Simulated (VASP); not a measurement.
# Cs2ZnBr4 (Cs2ZnBr4 (Pnma)) (Pnma) in VASP: single point with LDA

Aim: the single point of Cs2ZnBr4 (Cs2ZnBr4 (Pnma)) with LDA.

Program: VASP 6.6.1. These are calculated values, not measurements. Logs are shortened: lines on timing, memory, paths and dates and some standing lists are left out, and cuts for length are marked.

## 1. The cell of the first run

The structure is orthorhombic, space group Pnma (No. 62). Conventional cell: a = 9.912 Å, b = 7.413 Å, c = 12.881 Å, α = 90.00°, β = 90.00°, γ = 90.00°. Cs (site symmetry m) has 11 Br at 3.62 to 4.18 Å and 4 Zn at 3.94 to 4.55 Å and 1 Cs at 4.76 Å within 4.8 Å. Within 4.6 Å of Cs (site symmetry m) lie 9 Br at 3.46 to 3.77 Å and 3 Zn at 4.11 to 4.40 Å. Zn (site symmetry m) has 4 Br at 2.36 to 2.38 Å within 3.1 Å. Within 3.1 Å of Br (site symmetry m) lie 1 Zn at 2.38 Å. Within 3.1 Å of Br (site symmetry m) lie 1 Zn at 2.37 Å. Within 3.1 Å of Br (site symmetry 1) lie 1 Zn at 2.36 Å.

## 2. Single point, LDA

File INCAR:

```
PREC     = Accurate       # precision mode
ENCUT    = 520            # plane-wave cutoff, eV
EDIFF    = 1E-7           # SCF threshold, eV
ISMEAR   = -1             # smearing method
SIGMA    = 0.01           # smearing width, eV
LREAL    = Auto         
LASPH    = T              # aspherical terms in the spheres
NELM     = 100            # most SCF steps
ALGO     = Normal         # electronic algorithm
ISIF     = 2              # what is computed and relaxed
LWAVE    = F              # write WAVECAR
LCHARG   = F              # write CHGCAR
GGA      = CA             # functional
NBANDS   = 136            # bands
KPAR     = 4
```

File KPOINTS:

```
Automatic mesh
0
Gamma
  3 4 2
```

File POSCAR:

```
Cs2ZnBr4
1.0
    9.9120771508      0.0000000000      0.0000000000
    0.0000000000      7.4127173640      0.0000000000
    0.0000000000      0.0000000000     12.8807231877
Cs Zn Br
8 4 16
Direct
    0.6377229347      0.2500000000      0.3970826589
    0.1377229347      0.2500000000      0.1029173411
    0.3622770653      0.7500000000      0.6029173411
    0.8622770653      0.7500000000      0.8970826589
    0.4714418470      0.2500000000      0.8371978664
    0.9714418470      0.2500000000      0.6628021336
    0.5285581530      0.7500000000      0.1628021336
    0.0285581530      0.7500000000      0.3371978664
    0.7411544794      0.2500000000      0.0790594388
    0.2411544794      0.2500000000      0.4209405612
    0.2588455206      0.7500000000      0.9209405612
    0.7588455206      0.7500000000      0.5790594388
    0.5047504089      0.2500000000      0.1104075584
    0.0047504089      0.2500000000      0.3895924416
    0.4952495911      0.7500000000      0.8895924416
    0.9952495911      0.7500000000      0.6104075584
    0.8102328290      0.2500000000      0.9029944917
    0.3102328290      0.2500000000      0.5970055083
    0.1897671710      0.7500000000      0.0970055083
    0.6897671710      0.7500000000      0.4029944917
    0.8364067831      0.9885077110      0.1537113241
    0.3364067831      0.5114922890      0.3462886759
    0.1635932169      0.4885077110      0.8462886759
    0.6635932169      0.0114922890      0.6537113241
    0.1635932169      0.0114922890      0.8462886759
    0.6635932169      0.4885077110      0.6537113241
    0.8364067831      0.5114922890      0.1537113241
    0.3364067831      0.9885077110      0.3462886759
```

Potentials or basis: VASP PAW LDA potentials, release 64 (Cs_sv, Zn, Br).

The run is started by

```
$ cat potpaw_LDA.64/Cs_sv/POTCAR potpaw_LDA.64/Zn/POTCAR potpaw_LDA.64/Br/POTCAR > POTCAR
$ mpirun -np 4 vasp_std > vasp.out
```

OUTCAR:

```text
PREC = Accurate
   ENCUT = 520
   EDIFF = 1E-7
   ISMEAR = -1
   LREAL = Auto
   LASPH = T
   NELM = 100
   ISIF = 2
   GGA = CA

 ion  position               nearest neighbor table
   1  0.638  0.250  0.397-
   2  0.138  0.250  0.103-
   3  0.362  0.750  0.603-
   4  0.862  0.750  0.897-
   5  0.471  0.250  0.837-
   6  0.971  0.250  0.663-
   7  0.529  0.750  0.163-
   8  0.029  0.750  0.337-
   9  0.741  0.250  0.079-  21 2.36  27 2.36  17 2.37  13 2.38
  10  0.241  0.250  0.421-  22 2.36  28 2.36  18 2.37  14 2.38
  11  0.259  0.750  0.921-  23 2.36  25 2.36  19 2.37  15 2.38
  12  0.759  0.750  0.579-  24 2.36  26 2.36  20 2.37  16 2.38
  13  0.505  0.250  0.110-   9 2.38
  14  0.005  0.250  0.390-  10 2.38
  15  0.495  0.750  0.890-  11 2.38
  16  0.995  0.750  0.610-  12 2.38
  17  0.810  0.250  0.903-   9 2.37
  18  0.310  0.250  0.597-  10 2.37
[... 8 lines left out ...]
  27  0.836  0.511  0.154-   9 2.36
  28  0.336  0.989  0.346-  10 2.36

  LATTYP: Found a simple orthorhombic cell.
 ALAT       =     7.4127173640
 B/A-ratio  =     1.3371718715
 C/A-ratio  =     1.7376520047

  Lattice vectors:

 A1 = (   0.0000000000,  -7.4127173640,   0.0000000000)
 A2 = (   9.9120771508,   0.0000000000,   0.0000000000)
 A3 = (   0.0000000000,   0.0000000000,  12.8807231877)

Analysis of symmetry for initial positions (statically):
=====================================================================
 Subroutine PRICEL returns:
 Original cell was already a primitive cell.

 Routine SETGRP: Setting up the symmetry group for a
 simple orthorhombic supercell.

 Subroutine GETGRP returns: Found  8 space group operations
 (whereof  2 operations were pure point group operations)
 out of a pool of  8 trial point group operations.

The static configuration has the point symmetry S_2 .
 The point group associated with its full space group is D_2h.

Analysis of symmetry for dynamics (positions and initial velocities):
=====================================================================
 Subroutine PRICEL returns:
 Original cell was already a primitive cell.

 Routine SETGRP: Setting up the symmetry group for a
 simple orthorhombic supercell.

 Subroutine GETGRP returns: Found  8 space group operations
 (whereof  2 operations were pure point group operations)
 out of a pool of  8 trial point group operations.

The dynamic configuration has the point symmetry S_2 .
 The point group associated with its full space group is D_2h.

 Subroutine INISYM returns: Found  8 space group operations
 (whereof  2 operations are pure point group operations),
 and found     1 'primitive' translations

----------------------------------------------------------------------------------------

                                     Primitive cell

  volume of cell :     946.4166

  direct lattice vectors                    reciprocal lattice vectors
     9.912077151  0.000000000  0.000000000     0.100887027  0.000000000  0.000000000
     0.000000000  7.412717364  0.000000000     0.000000000  0.134903295  0.000000000
     0.000000000  0.000000000 12.880723188     0.000000000  0.000000000  0.077635392

  length of vectors
     9.912077151  7.412717364 12.880723188     0.100887027  0.134903295  0.077635392

  position of ions in fractional coordinates (direct lattice)
     0.637722935  0.250000000  0.397082659
     0.137722935  0.250000000  0.102917341
     0.362277065  0.750000000  0.602917341
     0.862277065  0.750000000  0.897082659
     0.471441847  0.250000000  0.837197866
     0.971441847  0.250000000  0.662802134
[... 20 lines left out ...]
     0.836406783  0.511492289  0.153711324
     0.336406783  0.988507711  0.346288676

  ion indices of the primitive-cell ions
   primitive index   ion index
                 1           1
                 2           2
                 3           3
                 4           4
                 5           5
                 6           6
[... 20 lines left out ...]
                27          27
                28          28

----------------------------------------------------------------------------------------

 KPOINTS: Automatic mesh

Automatic generation of k-mesh.
 Grid dimensions read from file:
 generate k-points for:    3    4    2

 Generating k-lattice:

  Cartesian coordinates                     Fractional coordinates (reciprocal lattice)
     0.033629009  0.000000000  0.000000000     0.333333333  0.000000000  0.000000000
     0.000000000  0.033725824  0.000000000     0.000000000  0.250000000  0.000000000
     0.000000000  0.000000000  0.038817696     0.000000000  0.000000000  0.500000000

  Length of vectors
     0.033629009  0.033725824  0.038817696

  Shift w.r.t. Gamma in fractional coordinates (k-lattice)
     0.000000000  0.000000000  0.000000000

 Subroutine IBZKPT returns following result:
 ===========================================

 Found     12 irreducible k-points:

 Following reciprocal coordinates:
            Coordinates               Weight
  0.000000  0.000000  0.000000      1.000000
  0.333333  0.000000  0.000000      2.000000
  0.000000  0.250000  0.000000      2.000000
  0.333333  0.250000  0.000000      4.000000
  0.000000  0.500000  0.000000      1.000000
  0.333333  0.500000  0.000000      2.000000
  0.000000  0.000000  0.500000      1.000000
  0.333333  0.000000  0.500000      2.000000
  0.000000  0.250000  0.500000      2.000000
  0.333333  0.250000  0.500000      4.000000
  0.000000  0.500000  0.500000      1.000000
  0.333333  0.500000  0.500000      2.000000
   k-points           NKPTS =     12   k-points in BZ     NKDIM =     12   number of bands    NBANDS=    136
   number of dos      NEDOS =    301   number of ions     NIONS =     28
   total plane-waves  NPLWV = 430080
   dimension x,y,z NGX =    80 NGY =   56 NGZ =   96
   dimension x,y,z NGXF=   160 NGYF=  112 NGZF=  192
   ions per type =               8   4  16
   NGX,Y,Z   is equivalent  to a cutoff of  13.42, 12.56, 12.39 a.u.
   NGXF,Y,Z  is equivalent  to a cutoff of  26.84, 25.12, 24.78 a.u.
 SYSTEM =  unknown system
   PREC   = accura    normal or accurate (medium, high low for compatibility)
   ISTART =      0    job   : 0-new  1-cont  2-samecut
   ICHARG =      2    charge: 1-file 2-atom 10-const
   ISPIN  =      1    spin polarized calculation?
   LNONCOLLINEAR =      F non collinear calculations
   LSORBIT =      F    spin-orbit coupling
   LASPH  =      T    aspherical Exc in radial PAW
   ENCUT  =  520.0 eV  38.22 Ry    6.18 a.u.  18.43 13.78 23.95*2*pi/ulx,y,z
   NELM   =    100;   NELMIN=  2; NELMDL= -5     # of ELM steps
   EDIFF  = 0.1E-06   stopping-criterion for ELM
   LREAL  =      T    real-space projection
   EDIFFG = 0.1E-05   stopping-criterion for IOM
   NSW    =      0    number of steps for IOM
   IBRION =     -1    ionic relax: 0-MD 1-quasi-New 2-CG
   NFREE  =      0    steps in history (QN), initial steepest desc. (CG)
   ISIF   =      2    stress and relaxation
   ISYM   =      2    0-nonsym 1-usesym 2-fastsym
   POTIM  = 0.5000    time-step for ionic-motion
   TEBEG  =    0.0;   TEEND  =   0.0 temperature during run
   PSTRESS=    0.0 pullay stress
   NELECT =     232.0000    total number of electrons
   NUPDOWN=      -1.0000    fix difference up-down
   EMIN   =  10.00;   EMAX   =-10.00  energy-range for DOS
   EFERMI =   0.00;   METHOD = LEGACY
   ISMEAR =    -1;   SIGMA  =   0.01  broadening in eV -4-tet -1-fermi 0-gaus
   EFERMI_NEDOS =   21; number of points for ismear=-14 and -15
   IALGO  =     38    algorithm
   IMIX   =      4    mixing-type and parameters
     AMIX     =   0.40;   BMIX     =  1.00
     AMIX_MAG =   1.60;   BMIX_MAG =  1.00
  volume/ion in A,a.u.               =      33.80       228.10
  Fermi-wavevector in a.u.,A,eV,Ry     =   1.024574  1.936164 14.282744  1.049752
  Thomas-Fermi vector in A             =   2.158368
   LORBIT       =      0    0 simple, 1 ext, 2 COOP (PROOUT), +10 PAW based schemes
   GGA     = CA    functional components
   LHFCALC =     F    Hartree Fock is set to
   AEXX    =    0.0000 exact exchange contribution
   IVDW    =     0    specifies the selected vdW correction
   LEPSILON=     F    determine dielectric tensor
   LRPA    =     F    only Hartree local field effects (RPA)
 non-spin polarized calculation
  energy-cutoff  :      520.00
  volume of cell :      946.42
 maximum number of plane-waves:     25548
 NGX is ok and might be reduce to    80
   NGX = 37   NGY = 27   NGZ = 47

 number of electron     232.0000030 magnetization

 Free energy of the ion-electron system (eV)
  ---------------------------------------------------
  ext. energy  EPLUGINS =         0.00000000
  ---------------------------------------------------
  free energy    TOTEN  =       -90.74393704 eV

  energy without entropy =      -90.74393704  energy(sigma->0) =      -90.74393704

 E-fermi :   0.0491     XC(G=0):  -8.6178

 val. band max:       -0.1780463007   @ k =   0.0000   0.0000   0.0000
 cond. band min:       3.5294261563   @ k =   0.0000   0.0000   0.0000
 fundamental gap:      3.7074724570
 Fermi energy:         0.0491209523

 k-point     1 :       0.0000    0.0000    0.0000
  band No.  band energies     occupation
      1     -19.8396      2.00000
      2     -19.8370      2.00000
      3     -19.8328      2.00000
      4     -19.8319      2.00000
      5     -19.5868      2.00000
      6     -19.5838      2.00000
[... 120 lines left out ...]
    127       5.3294      0.00000
    128       5.5063      0.00000

 k-point     2 :       0.3333    0.0000    0.0000
  band No.  band energies     occupation
      1     -19.8388      2.00000
      2     -19.8375      2.00000
      3     -19.8327      2.00000
      4     -19.8322      2.00000
      5     -19.5849      2.00000
      6     -19.5816      2.00000
[... 1430 lines left out ...]
    127       5.9165      0.00000
    128       5.9165      0.00000
 [bands above 128 left out]

------------------------ aborting loop because EDIFF is reached ----------------------------------------

  FORCE on cell =-STRESS in cart. coord.  units (eV):
  Direction    XX          YY          ZZ          XY          YZ          ZX
  --------------------------------------------------------------------------------------
  -------------------------------------------------------------------------------------
  Total        0.8314672      0.6317063      0.6394453      0.0000000      0.0000000      0.0000000
  in kB        1.4075809      1.0694080      1.0825092      0.0000000      0.0000000      0.0000000
  external PRESSURE =       1.1864994 kB  Pullay stress =       0.0000000 kB

 VOLUME and BASIS-vectors are now :
 -----------------------------------------------------------------------------
  energy-cutoff  :      520.00
  volume of cell :      946.42
      direct lattice vectors                 reciprocal lattice vectors
     9.912077151  0.000000000  0.000000000     0.100887027  0.000000000  0.000000000
     0.000000000  7.412717364  0.000000000     0.000000000  0.134903295  0.000000000
     0.000000000  0.000000000 12.880723188     0.000000000  0.000000000  0.077635392

 POSITION                                       TOTAL-FORCE (eV/Angst)
 -----------------------------------------------------------------------------------
      6.32116      1.85318      5.11471         0.006466      0.000000     -0.000021
      1.36512      1.85318      1.32565         0.006466      0.000000      0.000021
      3.59092      5.55954      7.76601        -0.006466      0.000000      0.000021
      8.54696      5.55954     11.55507        -0.006466      0.000000     -0.000021
      4.67297      1.85318     10.78371        -0.000781      0.000000      0.004255
      9.62901      1.85318      8.53737        -0.000781      0.000000     -0.004255
[... 20 lines left out ...]
      8.29053      3.79155      1.97991         0.010984      0.012784      0.008794
      3.33449      7.32753      4.46045         0.010984     -0.012784     -0.008794
 -----------------------------------------------------------------------------------
    total drift:                               -0.000000      0.000000      0.000000

  FREE ENERGIE OF THE ION-ELECTRON SYSTEM (eV)
  ---------------------------------------------------
  free  energy   TOTEN  =       -90.7439370415 eV

  energy  without entropy=      -90.7439370414  energy(sigma->0) =      -90.74393704
```

Run time: 12 min. Hardware: 4 MPI ranks of Intel Xeon Platinum 8375C at 2.90GHz (Ice Lake), shared host; peak memory 1.2 GiB.

What came out:

- Free energy: -90.7439 eV
- Pressure: 0.1 GPa
- Largest force: 0.043 eV/Å
- Band gap on the k mesh: 3.71 eV, direct

Forces on the atoms (eV/Å):
```
Cs   0.006  0.000  0.000
Cs   0.006  0.000  0.000
Cs  -0.006  0.000  0.000
Cs  -0.006  0.000  0.000
Cs  -0.001  0.000  0.004
Cs  -0.001  0.000 -0.004
Cs   0.001  0.000 -0.004
Cs   0.001  0.000  0.004
Zn   0.001  0.000 -0.001
Zn   0.001  0.000  0.001
Zn  -0.001  0.000  0.001
Zn  -0.001  0.000 -0.001
Br  -0.043  0.000  0.008
Br  -0.043  0.000 -0.008
Br   0.043  0.000 -0.008
Br   0.043  0.000  0.008
Br   0.011  0.000 -0.031
Br   0.011  0.000  0.031
Br  -0.011  0.000  0.031
Br  -0.011  0.000 -0.031
Br   0.011 -0.013  0.009
Br   0.011  0.013 -0.009
Br  -0.011 -0.013 -0.009
Br  -0.011  0.013  0.009
Br  -0.011  0.013 -0.009
Br  -0.011 -0.013  0.009
Br   0.011  0.013  0.009
Br   0.011 -0.013 -0.009
```

Caveat: spin-orbit coupling is left out, which moves the levels of the heavy elements. As with any semilocal functional, this LDA gap is likely too small.
